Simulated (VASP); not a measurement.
# A VASP study of TaS2 (PBEsol): structure first, properties next, part 4 of 4

Aim: relax TaS2 with PBEsol, compute its properties on that cell and hold them against experiment. The start is a cell from a database of measured crystal structures.

VASP 6.6.1; PBEsol; plane waves and PAW (Ta_pv, S).

Still holding for the runs below: This run has no spin polarisation. Its electron count is odd, so without a moment it is a metal by construction. The k-mesh is coarse for a metal.

So far. Step 9 (Volume scan with PBEsol, volume scale 1): The run ends at a pressure of -0.03 GPa.

**10. Volume scan with PBEsol, volume scale 1.02**

The input, INCAR:

```
SYSTEM = TaS2
PREC = Accurate
ENCUT = 400
EDIFF = 1E-06
NELM = 100
ISMEAR = 0
SIGMA = 0.05
LREAL = .FALSE.
ALGO = Normal
GGA = PS
NBANDS = 17
LASPH = .TRUE.
LORBIT = 11
LWAVE = .FALSE.
LCHARG = .FALSE.
KPAR = 2
ISIF = 2
```

The input, POSCAR:

```
TaS2
1.0
    3.3420702537      0.0000000000      0.0000000000
   -1.6710351268      2.8943177409      0.0000000000
    0.0000000000      0.0000000000      5.9754129549
Ta S
1 2
Direct
    0.0000000000      0.0000000000      0.0000000000
    0.3333333333      0.6666666667      0.2595803480
    0.6666666667      0.3333333333      0.7404196520
```

The input, KPOINTS:

```
Automatic mesh
0
Gamma
9 9 5
0 0 0
```

Potentials, in the order of the species: Ta_pv and S (PBE family, release 64).

Launch:

```bash
$ mpirun -np 2 vasp_std
```

Log:

```text
[... set-up lines as in an earlier step ...]
 entering main loop
       N       E                     dE             d eps       ncg     rms          rms(c)
DAV:   1     0.125971812487E+03    0.12597E+03   -0.10025E+04  1716   0.990E+02
DAV:   2    -0.208125631785E+02   -0.14678E+03   -0.14452E+03  2217   0.268E+02
DAV:   3    -0.260133714426E+02   -0.52008E+01   -0.51706E+01  2262   0.499E+01
DAV:   4    -0.260682784422E+02   -0.54907E-01   -0.54865E-01  2310   0.560E+00
[...]
DAV:  12    -0.245624450507E+02   -0.13232E-04   -0.31472E-05  2105   0.433E-02    0.115E-02
DAV:  13    -0.245624442175E+02    0.83319E-06   -0.10832E-05  2053   0.221E-02    0.424E-03
DAV:  14    -0.245624443003E+02   -0.82782E-07   -0.92328E-07  1157   0.652E-03
   1 F= -.24562444E+02 E0= -.24560999E+02  d E =-.289146E-02
```

Elapsed: 7.4 s, on 2 MPI ranks of Intel Xeon 6975P-C (Granite Rapids), shared host; peak memory 0.33 GiB; 12 s of CPU time.

OUTCAR, selected parts (step 10):

```text
  Total       -0.9432448     -0.9432448     -0.9898365     -0.0000000      0.0000000      0.0000000
  in kB      -26.1460010    -26.1460010    -27.4374887     -0.0000000      0.0000000      0.0000000
  external PRESSURE =     -26.5764969 kB  Pullay stress =       0.0000000 kB

 POSITION                                       TOTAL-FORCE (eV/Angst)
 -----------------------------------------------------------------------------------
      0.00000      0.00000      0.00000         0.000000     -0.000000      0.000000
     -0.00000      1.92955      1.55110         0.000000     -0.000000     -0.305410
      1.67104      0.96477      4.42431        -0.000000      0.000000      0.305410
 -----------------------------------------------------------------------------------
    total drift:                               -0.000000     -0.000000      0.000000

  FREE ENERGIE OF THE ION-ELECTRON SYSTEM (eV)
  ---------------------------------------------------
  free  energy   TOTEN  =       -24.5624443003 eV

  energy  without entropy=      -24.5595528366  energy(sigma->0) =      -24.56099857

[... 1 part as in an earlier step ...]

[... 2 further parts left out ...]
[key lines of the parts left out:]
E-fermi :   5.3271
```

The pressure falls from -0.03 to -2.66 GPa.

The run ends at a pressure of -2.66 GPa, with forces up to 0.31 eV/Å.

**11. Volume scan with PBEsol, volume scale 1.04**

INCAR is that of step 10.

The input, POSCAR:

```
TaS2
1.0
    3.3637726167      0.0000000000      0.0000000000
   -1.6818863083      2.9131125386      0.0000000000
    0.0000000000      0.0000000000      6.0142154250
Ta S
1 2
Direct
    0.0000000000      0.0000000000      0.0000000000
    0.3333333333      0.6666666667      0.2595803480
    0.6666666667      0.3333333333      0.7404196520
```

KPOINTS is that of step 10.

Launch:

```bash
$ mpirun -np 2 vasp_std
```

Log:

```text
[... set-up lines as in an earlier step ...]
 entering main loop
       N       E                     dE             d eps       ncg     rms          rms(c)
DAV:   1     0.124103321786E+03    0.12410E+03   -0.10022E+04  1700   0.987E+02
DAV:   2    -0.209200604417E+02   -0.14502E+03   -0.14251E+03  2259   0.264E+02
DAV:   3    -0.260395502360E+02   -0.51195E+01   -0.50860E+01  2242   0.495E+01
DAV:   4    -0.260950384075E+02   -0.55488E-01   -0.55463E-01  2278   0.558E+00
[...]
DAV:  11    -0.245355839633E+02   -0.57010E-06   -0.23896E-04  1936   0.919E-02    0.366E-02
DAV:  12    -0.245355984579E+02   -0.14495E-04   -0.29727E-05  2092   0.422E-02    0.106E-02
DAV:  13    -0.245355976154E+02    0.84253E-06   -0.93406E-06  2072   0.207E-02
   1 F= -.24535598E+02 E0= -.24534125E+02  d E =-.294614E-02
```

Wall time 7.4 s (2 MPI ranks); peak memory 0.32 GiB.

Parts of OUTCAR (step 11):

```text
  Total       -1.8132049     -1.8132049     -1.9174692     -0.0000000      0.0000000      0.0000000
  in kB      -49.2940594    -49.2940594    -52.1286054     -0.0000000      0.0000000      0.0000000
  external PRESSURE =     -50.2389081 kB  Pullay stress =       0.0000000 kB

 POSITION                                       TOTAL-FORCE (eV/Angst)
 -----------------------------------------------------------------------------------
      0.00000      0.00000      0.00000         0.000000     -0.000000      0.000000
     -0.00000      1.94208      1.56117        -0.000000      0.000000     -0.589125
      1.68189      0.97104      4.45304         0.000000     -0.000000      0.589125
 -----------------------------------------------------------------------------------
    total drift:                                0.000000     -0.000000      0.000000

  FREE ENERGIE OF THE ION-ELECTRON SYSTEM (eV)
  ---------------------------------------------------
  free  energy   TOTEN  =       -24.5355976154 eV

  energy  without entropy=      -24.5326514772  energy(sigma->0) =      -24.53412455

[... 1 part as in an earlier step ...]

[... 2 further parts left out ...]
[key lines of the parts left out:]
E-fermi :   5.1353
```

The pressure falls from -2.66 to -5.02 GPa.

The run ends at a pressure of -5.02 GPa, with forces up to 0.59 eV/Å.

**12. Volume scan with PBEsol, volume scale 1.06**

INCAR is that of step 11.

The input, POSCAR:

```
TaS2
1.0
    3.3851984976      0.0000000000      0.0000000000
   -1.6925992488      2.9316678958      0.0000000000
    0.0000000000      0.0000000000      6.0525235624
Ta S
1 2
Direct
    0.0000000000      0.0000000000      0.0000000000
    0.3333333333      0.6666666667      0.2595803480
    0.6666666667      0.3333333333      0.7404196520
```

KPOINTS is that of step 11.

Launch:

```bash
$ mpirun -np 2 vasp_std
```

Log:

```text
[... set-up lines as in an earlier step ...]
 entering main loop
       N       E                     dE             d eps       ncg     rms          rms(c)
DAV:   1     0.127637010573E+03    0.12764E+03   -0.10044E+04  1700   0.986E+02
DAV:   2    -0.205881054173E+02   -0.14823E+03   -0.14570E+03  2204   0.266E+02
DAV:   3    -0.260453077812E+02   -0.54572E+01   -0.54184E+01  2247   0.508E+01
DAV:   4    -0.261071299861E+02   -0.61822E-01   -0.61776E-01  2253   0.584E+00
[...]
DAV:  11    -0.244927641281E+02    0.38247E-05   -0.23986E-04  1955   0.920E-02    0.370E-02
DAV:  12    -0.244927797924E+02   -0.15664E-04   -0.30018E-05  2051   0.422E-02    0.100E-02
DAV:  13    -0.244927789512E+02    0.84120E-06   -0.79646E-06  2113   0.195E-02
   1 F= -.24492779E+02 E0= -.24491288E+02  d E =-.298149E-02
```

Elapsed: 7 s, on 2 MPI ranks; peak memory 0.33 GiB.

Parts of OUTCAR (step 12):

```text
  Total       -2.6291819     -2.6291819     -2.7932973      0.0000000      0.0000000     -0.0000000
  in kB      -70.1287043    -70.1287043    -74.5061879      0.0000000      0.0000000     -0.0000000
  external PRESSURE =     -71.5878655 kB  Pullay stress =       0.0000000 kB

 POSITION                                       TOTAL-FORCE (eV/Angst)
 -----------------------------------------------------------------------------------
      0.00000      0.00000      0.00000        -0.000000      0.000000      0.000000
     -0.00000      1.95445      1.57112        -0.000000     -0.000000     -0.852220
      1.69260      0.97722      4.48141         0.000000     -0.000000      0.852220
 -----------------------------------------------------------------------------------
    total drift:                               -0.000000     -0.000000      0.000000

  FREE ENERGIE OF THE ION-ELECTRON SYSTEM (eV)
  ---------------------------------------------------
  free  energy   TOTEN  =       -24.4927789512 eV

  energy  without entropy=      -24.4897974587  energy(sigma->0) =      -24.49128820

[... 1 part as in an earlier step ...]

[... 2 further parts left out ...]
[key lines of the parts left out:]
E-fermi :   4.9496
```

The pressure falls from -5.02 to -7.16 GPa.

The run ends at a pressure of -7.16 GPa, with forces up to 0.85 eV/Å.

**13. Fit for PBEsol**

This step: Birch-Murnaghan fit, PBEsol; plane waves and PAW (VASP 6.6.1).

No new run; the numbers come from the runs before.

This step gave:

```yaml
pressure_derivative_of_the_bulk_modulus: 4.148
r_m_s_error_of_the_fit: 4.56e-6 eV/atom
minimum_inside_the_sampled_range: yes
bulk_modulus: 138.2 GPa
equilibrium_volume_of_the_fit: 18.89 Å³/atom
```

Table of energy above the fitted minimum by volume:

```csv
volume (Å³/atom),energy above the fitted minimum (eV/atom)
17.756,0.0329
18.133,0.0142
18.511,0.00346
18.889,-7.6e-6
19.267,0.00308
19.645,0.0120
20.022,0.0263
```

The fitted volume lies +0.03 % from the relaxed one. The atoms bear forces along the scan, since they were held; freeing them would lower the modulus.

**14. Volume scan with PBEsol, volume scale 0.94 (run 2)**

This step: PBEsol; plane waves and PAW (Ta_pv, S) (VASP 6.6.1).

INCAR is that of step 12.

The input, POSCAR:

```
TaS2
1.0
    3.2523065134      0.0000000000      0.0000000000
   -1.6261532567      2.8165800615      0.0000000000
    0.0000000000      0.0000000000      5.8149209916
Ta S
1 2
Direct
    0.0000000000      0.0000000000      0.0000000000
    0.3333333333      0.6666666667      0.2595803480
    0.6666666667      0.3333333333      0.7404196520
```

KPOINTS is that of step 12.

Launch:

```bash
$ mpirun -np 2 vasp_std
```

Log:

```text
[... set-up lines as in an earlier step ...]
 entering main loop
       N       E                     dE             d eps       ncg     rms          rms(c)
[... 14 cycles as in an earlier step ...]
   1 F= -.24472774E+02 E0= -.24471534E+02  d E =-.247954E-02
```

The job ended after 7.2 s (2 MPI ranks; peak memory 0.32 GiB).

From OUTCAR (step 14):

```text
[... 6 parts as in an earlier step ...]

[... 1 further part left out ...]
[key lines of the parts left out:]
E-fermi :   6.1641
```

The pressure here is 9.72 GPa.

The run ends at a pressure of 9.72 GPa, with forces up to 1.1 eV/Å.

**15. Volume scan with PBEsol, volume scale 0.96 (run 2)**

INCAR is that of step 14.

The input, POSCAR:

```
TaS2
1.0
    3.2752108350      0.0000000000      0.0000000000
   -1.6376054175      2.8364157859      0.0000000000
    0.0000000000      0.0000000000      5.8558724887
Ta S
1 2
Direct
    0.0000000000      0.0000000000      0.0000000000
    0.3333333333      0.6666666667      0.2595803480
    0.6666666667      0.3333333333      0.7404196520
```

KPOINTS is that of step 14.

Launch:

```bash
$ mpirun -np 2 vasp_std
```

Log:

```text
[... set-up lines as in an earlier step ...]
 entering main loop
       N       E                     dE             d eps       ncg     rms          rms(c)
[... 14 cycles as in an earlier step ...]
   1 F= -.24529067E+02 E0= -.24527714E+02  d E =-.270639E-02
```

Elapsed: 7.2 s, on 2 MPI ranks; peak memory 0.32 GiB.

From OUTCAR (step 15):

```text
[... 6 parts as in an earlier step ...]

[... 1 further part left out ...]
[key lines of the parts left out:]
E-fermi :   5.9429
```

The pressure falls from 9.72 to 6.12 GPa.

The run ends at a pressure of 6.12 GPa, with forces up to 0.68 eV/Å.

**16. Volume scan with PBEsol, volume scale 0.98 (run 2)**

INCAR is that of step 15.

The input, POSCAR:

```
TaS2
1.0
    3.2977992098      0.0000000000      0.0000000000
   -1.6488996049      2.8559778922      0.0000000000
    0.0000000000      0.0000000000      5.8962590924
Ta S
1 2
Direct
    0.0000000000      0.0000000000      0.0000000000
    0.3333333333      0.6666666667      0.2595803480
    0.6666666667      0.3333333333      0.7404196520
```

KPOINTS is that of step 15.

Launch:

```bash
$ mpirun -np 2 vasp_std
```

Log:

```text
[... set-up lines as in an earlier step ...]
 entering main loop
       N       E                     dE             d eps       ncg     rms          rms(c)
[... 14 cycles as in an earlier step ...]
   1 F= -.24561241E+02 E0= -.24559842E+02  d E =-.279724E-02
```

Wall time 7.2 s (2 MPI ranks); peak memory 0.33 GiB.

From OUTCAR (step 16):

```text
[... 6 parts as in an earlier step ...]

[... 1 further part left out ...]
[key lines of the parts left out:]
E-fermi :   5.7301
```

The pressure falls from 6.12 to 2.89 GPa.

The run ends at a pressure of 2.89 GPa, with forces up to 0.33 eV/Å.

**17. Volume scan with PBEsol, volume scale 1 (run 2)**

INCAR is that of step 16.

The input, POSCAR:

```
TaS2
1.0
    3.3200823128      0.0000000000      0.0000000000
   -1.6600411564      2.8752756255      0.0000000000
    0.0000000000      0.0000000000      5.9360998894
Ta S
1 2
Direct
    0.0000000000      0.0000000000      0.0000000000
    0.3333333333      0.6666666667      0.2595803480
    0.6666666667      0.3333333333      0.7404196520
```

KPOINTS is that of step 16.

Launch:

```bash
$ mpirun -np 2 vasp_std
```

Log:

```text
[... set-up lines as in an earlier step ...]
 entering main loop
       N       E                     dE             d eps       ncg     rms          rms(c)
[... 14 cycles as in an earlier step ...]
   1 F= -.24571669E+02 E0= -.24570248E+02  d E =-.284201E-02
```

Wall time 7.6 s (2 MPI ranks); peak memory 0.32 GiB; 13 s of CPU time.

From OUTCAR (step 17):

```text
[... 6 parts as in an earlier step ...]

[... 1 further part left out ...]
[key lines of the parts left out:]
E-fermi :   5.5251
```

The pressure falls from 2.89 to -0.03 GPa.

The run ends at a pressure of -0.03 GPa.

**18. Volume scan with PBEsol, volume scale 1.02 (run 2)**

INCAR is that of step 17.

The input, POSCAR:

```
TaS2
1.0
    3.3420702537      0.0000000000      0.0000000000
   -1.6710351268      2.8943177409      0.0000000000
    0.0000000000      0.0000000000      5.9754129549
Ta S
1 2
Direct
    0.0000000000      0.0000000000      0.0000000000
    0.3333333333      0.6666666667      0.2595803480
    0.6666666667      0.3333333333      0.7404196520
```

KPOINTS is that of step 17.

Launch:

```bash
$ mpirun -np 2 vasp_std
```

Log:

```text
[... set-up lines as in an earlier step ...]
 entering main loop
       N       E                     dE             d eps       ncg     rms          rms(c)
[... 14 cycles as in an earlier step ...]
   1 F= -.24562444E+02 E0= -.24560999E+02  d E =-.289146E-02
```

It took 7.4 s on 2 MPI ranks; peak memory 0.33 GiB.

Parts of OUTCAR (step 18):

```text
[... 6 parts as in an earlier step ...]

[... 1 further part left out ...]
[key lines of the parts left out:]
E-fermi :   5.3271
```

The pressure falls from -0.03 to -2.66 GPa.

The run ends at a pressure of -2.66 GPa, with forces up to 0.31 eV/Å.

**19. Volume scan with PBEsol, volume scale 1.04 (run 2)**

INCAR is that of step 18.

The input, POSCAR:

```
TaS2
1.0
    3.3637726167      0.0000000000      0.0000000000
   -1.6818863083      2.9131125386      0.0000000000
    0.0000000000      0.0000000000      6.0142154250
Ta S
1 2
Direct
    0.0000000000      0.0000000000      0.0000000000
    0.3333333333      0.6666666667      0.2595803480
    0.6666666667      0.3333333333      0.7404196520
```

KPOINTS is that of step 18.

Launch:

```bash
$ mpirun -np 2 vasp_std
```

Log:

```text
[... set-up lines as in an earlier step ...]
 entering main loop
       N       E                     dE             d eps       ncg     rms          rms(c)
[... 13 cycles as in an earlier step ...]
   1 F= -.24535598E+02 E0= -.24534125E+02  d E =-.294614E-02
```

The job ended after 7 s (2 MPI ranks; peak memory 0.32 GiB; 12 s of CPU time).

OUTCAR, selected parts (step 19):

```text
[... 6 parts as in an earlier step ...]

[... 1 further part left out ...]
[key lines of the parts left out:]
E-fermi :   5.1353
```

The pressure falls from -2.66 to -5.02 GPa.

The run ends at a pressure of -5.02 GPa, with forces up to 0.59 eV/Å.

**20. Volume scan with PBEsol, volume scale 1.06 (run 2)**

INCAR is that of step 19.

The input, POSCAR:

```
TaS2
1.0
    3.3851984976      0.0000000000      0.0000000000
   -1.6925992488      2.9316678958      0.0000000000
    0.0000000000      0.0000000000      6.0525235624
Ta S
1 2
Direct
    0.0000000000      0.0000000000      0.0000000000
    0.3333333333      0.6666666667      0.2595803480
    0.6666666667      0.3333333333      0.7404196520
```

KPOINTS is that of step 19.

Launch:

```bash
$ mpirun -np 2 vasp_std
```

Log:

```text
[... set-up lines as in an earlier step ...]
 entering main loop
       N       E                     dE             d eps       ncg     rms          rms(c)
[... 13 cycles as in an earlier step ...]
   1 F= -.24492779E+02 E0= -.24491288E+02  d E =-.298149E-02
```

The job ended after 7.4 s (2 MPI ranks; peak memory 0.33 GiB; 12 s of CPU time).

Parts of OUTCAR (step 20):

```text
[... 6 parts as in an earlier step ...]

[... 1 further part left out ...]
[key lines of the parts left out:]
E-fermi :   4.9496
```

The pressure falls from -5.02 to -7.16 GPa.

The run ends at a pressure of -7.16 GPa, with forces up to 0.85 eV/Å.

**21. Comparing the runs**

Times are for 2 MPI ranks of Intel Xeon 6975P-C (Granite Rapids), shared host. The series side by side:

```csv
no.,volume scale,energy above the lowest point (meV/atom),pressure (GPa),time,memory (GiB)
1,0.94,32.9,9.715,7.4 s,0.32
2,0.94,32.9,9.715,7.2 s,0.32
3,0.96,14.18,6.123,8 s,0.32
4,0.96,14.18,6.123,7.2 s,0.32
5,0.98,3.47,2.888,7.4 s,0.32
6,0.98,3.47,2.888,7.2 s,0.33
7,1,0,-0.02899,7.4 s,0.32
8,1,0,-0.02899,7.6 s,0.32
9,1.02,3.08,-2.658,7.4 s,0.33
10,1.02,3.08,-2.658,7.4 s,0.33
11,1.04,12.04,-5.024,7.4 s,0.32
12,1.04,12.04,-5.024,7 s,0.32
13,1.06,26.32,-7.159,7 s,0.33
14,1.06,26.32,-7.159,7.4 s,0.33
```

**22. Fit for PBEsol**

This step: Birch-Murnaghan fit, PBEsol; plane waves and PAW (VASP 6.6.1).

This step runs nothing: it gathers the runs above.

Energy above the fitted minimum against volume:

```csv
volume (Å³/atom),energy above the fitted minimum (eV/atom)
17.756,0.0329
18.133,0.0142
18.511,0.00346
18.889,-7.6e-6
19.267,0.00308
19.645,0.0120
20.022,0.0263
```

The fitted volume lies +0.03 % from the relaxed one. The atoms bear forces along the scan, since they were held; freeing them would lower the modulus.

**23. Summary of results**

| Item | Value |
| --- | --- |
| relaxed volume | 18.89 Å³/atom |
| relaxed conventional cell a, b, c | 3.320, 3.320, 5.936 Å; angles 90.0, 90.0, 120.0° |
| space group after relaxing, within 0.02 Å | P-3m1 (No. 164) |
| band gap | none, a metal |
| DOS at the Fermi level | 1.61 states/eV/cell |
| bulk modulus from the fit | 138 GPa |
| volume from the fit | 18.9 Å³/atom |

**Reading.** With PBEsol, TaS2 relaxes to 18.89 Å³/atom in space group P-3m1 (held by the symmetry of the run), comes out as a metal and has a bulk modulus of 138 GPa at fixed shape and positions, an upper bound. Against the listed cell the volume lies -0.5 % (a -0.9 %, c +1.3 %). Bands along the symmetry lines (PBEsol): Of the bands kept, 1 crosses the Fermi level on this path. Spin-orbit coupling is left out, and with elements this heavy it would split and shift bands near the Fermi level. The k-sampling is coarse for a metal, so the Fermi level, pressures and the shape of the cell carry errors. With an odd electron count and no spin the cell is a metal by construction. The bonds form layers, and without a dispersion term the spacing between them, and what depends on it, is unreliable. No search among competing phases was made, and a listed structure need not be the one stable at ambient conditions. All values are for a static lattice at zero temperature.

Comparison with the measured values:

```
              quantity  measured          PBEsol
lattice constant a (Å)    3.3672  3.320 (-1.4 %)
lattice constant c (Å)     5.902  5.936 (+0.6 %)
```

Measured values from arxiv:1303.6715 (2013).

How well it matches: The lattice constant a is off by -1.4 %: fair agreement. The lattice constant c is off by +0.6 %: good agreement. The grades are ours: good and fair within 0.7 and 1.5 % for the lattice constant a and 0.8 and 2 % for the lattice constant c. For lattice constants the calculation has a static lattice, without zero-point motion or thermal expansion (measured at up to 300 K).

[Lines on the potential files, build, host, timing and source positions are cut from VASP's logs without a mark.]

[Logs are printed without paths, hosts, clocks, repeated set-up lines and the standing remarks that a program may print on its own settings, such as how far it seeks lower states.]

[Hosts, paths, dates, database ids (printed as entryN), source tags and the programs' standing remarks are cut or masked in the printed files.]

[A measured line is paired with the nearest computed mode of its activity, which favours agreement.]

[In band tables of VASP the shares of atoms and orbitals are scaled to a sum of 1 inside the atoms' spheres.]
